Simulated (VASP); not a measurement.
# Sr2SO (P4/mmm) in VASP: notebook, part 2 of 2

VASP 6.6.1. The steps go on from the part before.

**3. Single point, PBEsol (strained and moved within the space group)**

INCAR

```
  PREC = Accurate
  ENCUT = 520
  EDIFF = 1E-7
  ISMEAR = 0
  SIGMA = 0.02
  LREAL = False
  LASPH = True
  NELM = 100
  ALGO = Fast
  ISIF = 2
  LWAVE = False
  LCHARG = False
  GGA = PS
  NBANDS = 24
```

KPOINTS

```
regular mesh
0
Gamma
  8 8 6
```

POSCAR

```
Sr2SO
1.0
    4.1095056544      0.0000000000      0.0000000000
    0.0000000000      4.1095056544      0.0000000000
    0.0000000000      0.0000000000      5.7259480200
Sr S O
2 1 1
Direct
    0.0000000000      0.0000000000      0.0000000000
    0.5000000000      0.5000000000      0.5000000000
    0.0000000000      0.0000000000      0.5000000000
    0.5000000000      0.5000000000      0.0000000000
```

Potentials or basis: VASP PAW PBE potentials, release 64 (Sr_sv, S, O).

The run is started by

```sh
cat potpaw_PBE.64/Sr_sv/POTCAR potpaw_PBE.64/S/POTCAR potpaw_PBE.64/O/POTCAR > POTCAR
mpirun -np 1 vasp_std > vasp.out
```

It took 2 min on 1 thread of Intel Xeon Platinum 8559C (Emerald Rapids), shared host; peak memory 0.3 GiB.

Results (log left out):

* Free energy: -22.1773 eV
* Pressure: -4.1 GPa
* Band gap on the k mesh: 2.15 eV, direct

Stress tensor (GPa, compression positive):
```
-4.48  0.00  0.00
 0.00 -4.48  0.00
 0.00  0.00 -3.21
```

Levels at points of the mesh, in eV from the valence-band top:
| k point | band 13 | band 14 | band 15 | band 16 | band 17 | band 18 | band 19 | band 20 |
| --- | --- | --- | --- | --- | --- | --- | --- | --- |
| (0.00, 0.00, 0.00) | -0.73 | -0.02 | 0.00 | 0.00 | 2.15 | 2.60 | 4.48 | 4.48 |
| (0.50, 0.00, 0.00) | -1.32 | -1.16 | -0.51 | -0.41 | 4.19 | 5.11 | 5.47 | 5.62 |
| (0.50, 0.50, 0.00) | -0.86 | -0.27 | -0.27 | -0.13 | 2.35 | 2.35 | 5.20 | 6.27 |
| (0.00, 0.00, 0.50) | -0.82 | -0.82 | -0.11 | -0.11 | 2.54 | 3.92 | 3.97 | 4.77 |
| (0.50, 0.00, 0.50) | -1.78 | -0.94 | -0.74 | -0.57 | 4.98 | 5.33 | 5.86 | 5.91 |
| (0.50, 0.50, 0.50) | -1.65 | -0.70 | -0.57 | -0.57 | 4.12 | 4.12 | 5.50 | 5.50 |

Caveat: the PAW data sets were made with another functional, which shifts forces and pressure a little. A k mesh can miss the band edges.

**4. Single point, PBEsol (O replaced by Se, lengths x 1.058, strained and moved within the space group)**

INCAR

```
PREC = Accurate ; ENCUT = 520
EDIFF = 1E-6 ; ISMEAR = 0
SIGMA = 0.1 ; LREAL = False
LASPH = True ; NELM = 100
ALGO = Normal ; ISIF = 2
LWAVE = False ; LCHARG = False
GGA = PS ; NBANDS = 24
```

KPOINTS

```
regular mesh
0
Gamma
  4 4 4
```

POSCAR

```
Sr2SeS
1.0
    4.0521352349      0.0000000000      0.0000000000
    0.0000000000      4.0521352349      0.0000000000
    0.0000000000      0.0000000000      6.0934782492
Sr S Se
2 1 1
Direct
    0.0000000000      0.0000000000      0.0000000000
    0.5000000000      0.5000000000      0.5000000000
    0.0000000000      0.0000000000      0.5000000000
    0.5000000000      0.5000000000      0.0000000000
```

Potentials or basis: VASP PAW PBE potentials, release 64 (Sr_sv, S, Se).

The run is started by

```sh
cat potpaw_PBE.64/Sr_sv/POTCAR potpaw_PBE.64/S/POTCAR potpaw_PBE.64/Se/POTCAR > POTCAR
mpirun -np 1 vasp_std > vasp.out
```

It took 30 s on 1 thread of Intel Xeon Platinum 8559C (Emerald Rapids), shared host; peak memory 0.21 GiB.

Results (log left out):

| Item | Value |
| --- | --- |
| Free energy | -19.9290 eV |
| Pressure | 8.7 GPa |
| Band gap on the k mesh | 1.69 eV, indirect (least direct gap 1.72 eV) |

Stress tensor (GPa, compression positive):
```
11.95  0.00  0.00
 0.00 11.95  0.00
 0.00  0.00  2.11
```

Levels at points of the mesh, in eV from the valence-band top:
| k point | band 14 | band 15 | band 16 | band 17 | band 18 | band 19 |
| --- | --- | --- | --- | --- | --- | --- |
| (0.00, 0.00, 0.00) | -0.24 | 0.00 | 0.00 | 1.72 | 3.52 | 3.56 |
| (0.50, 0.00, 0.00) | -1.49 | -1.45 | -1.45 | 4.95 | 5.31 | 5.41 |
| (0.50, 0.50, 0.00) | -0.72 | -0.65 | -0.65 | 1.69 | 1.69 | 5.90 |
| (0.00, 0.00, 0.50) | -0.49 | -0.27 | -0.27 | 2.32 | 2.59 | 5.44 |
| (0.50, 0.00, 0.50) | -1.57 | -1.55 | -1.55 | 5.01 | 5.10 | 6.46 |
| (0.50, 0.50, 0.50) | -1.38 | -1.37 | -1.37 | 4.12 | 4.12 | 4.38 |

Caveat: the PAW data sets were made with another functional, which shifts forces and pressure a little.

**5. Single point, PBEsol (strained and moved within the space group)**

INCAR

```
SYSTEM = Sr2SO
  PREC = Accurate
  ENCUT = 520
  EDIFF = 1E-6
  ISMEAR = 0
  SIGMA = 0.02
  LREAL = .FALSE.
  LASPH = .TRUE.
  NELM = 100
  ALGO = Fast
  ISIF = 2
  LWAVE = .FALSE.
  LCHARG = .FALSE.
  GGA = PS
  NBANDS = 24
```

KPOINTS

```
regular mesh
0
G
  8 8 6
  0 0 0
```

POSCAR

```
Sr2SO
1.0
    4.0624423758      0.0000000000      0.0000000000
    0.0000000000      4.0624423758      0.0000000000
    0.0000000000      0.0000000000      5.8309305000
Sr S O
2 1 1
Direct
    0.0000000000      0.0000000000      0.0000000000
    0.5000000000      0.5000000000      0.5000000000
    0.0000000000      0.0000000000      0.5000000000
    0.5000000000      0.5000000000      0.0000000000
```

Potentials or basis: VASP PAW PBE potentials, release 64 (Sr_sv, S, O).

The run is started by

```sh
cat potpaw_PBE.64/Sr_sv/POTCAR potpaw_PBE.64/S/POTCAR potpaw_PBE.64/O/POTCAR > POTCAR
mpirun -np 1 vasp_std > vasp.out
```

OUTCAR:

```text
SYSTEM = Sr2SO
   PREC = Accurate
   ENCUT = 520
   EDIFF = 1E-6
   ISMEAR = 0
   LREAL = .FALSE.
   LASPH = .TRUE.
   NELM = 100
   ISIF = 2
   GGA = PS

 ion  position               nearest neighbor table
   1  0.000  0.000  0.000-   4 2.87   4 2.87   4 2.87   4 2.87   3 2.92   3 2.92   2 4.09   2 4.09
                             2 4.09   2 4.09   2 4.09   2 4.09   2 4.09   2 4.09
   2  0.500  0.500  0.500-   3 2.87   3 2.87   3 2.87   3 2.87   4 2.92   4 2.92   1 4.09   1 4.09
                             1 4.09   1 4.09   1 4.09   1 4.09   1 4.09   1 4.09
   3  0.000  0.000  0.500-   2 2.87   2 2.87   2 2.87   2 2.87   1 2.92   1 2.92
   4  0.500  0.500  0.000-   1 2.87   1 2.87   1 2.87   1 2.87   2 2.92   2 2.92
[... 853 lines left out ...]
  -------------------------------------------------------------------------------------
  Total       -2.1048009     -2.1048009     -2.7104517      0.0000000      0.0000000      0.0000000
  in kB      -35.0436475    -35.0436475    -45.1273630      0.0000000      0.0000000      0.0000000
  external PRESSURE =     -38.4048860 kB  Pullay stress =       0.0000000 kB

 VOLUME and BASIS-vectors are now :
 -----------------------------------------------------------------------------
  energy-cutoff  :      520.00
  volume of cell :       96.23
      direct lattice vectors                 reciprocal lattice vectors
     4.062442376  0.000000000  0.000000000     0.246157338  0.000000000  0.000000000
     0.000000000  4.062442376  0.000000000     0.000000000  0.246157338  0.000000000
     0.000000000  0.000000000  5.830930500     0.000000000  0.000000000  0.171499214

 POSITION                                       TOTAL-FORCE (eV/Angst)
 -----------------------------------------------------------------------------------
      0.00000      0.00000      0.00000         0.000000      0.000000      0.000000
      2.03122      2.03122      2.91547         0.000000      0.000000      0.000000
      0.00000      0.00000      2.91547         0.000000      0.000000      0.000000
      2.03122      2.03122      0.00000         0.000000      0.000000      0.000000
 -----------------------------------------------------------------------------------
    total drift:                                0.000000      0.000000     -0.000000

  FREE ENERGIE OF THE ION-ELECTRON SYSTEM (eV)
  ---------------------------------------------------
  free  energy   TOTEN  =       -22.1901270803 eV

  energy  without entropy=      -22.1901270803  energy(sigma->0) =      -22.19012708
```

It took 1.9 min on 1 thread of Intel Xeon Platinum 8559C (Emerald Rapids), shared host; peak memory 0.28 GiB.

Results:

* Free energy: -22.1901 eV
* Pressure: -3.8 GPa
* Band gap on the k mesh: 2.14 eV, direct

Caveat: the PAW data sets were made with another functional, which shifts forces and pressure a little. A k mesh can miss the band edges.
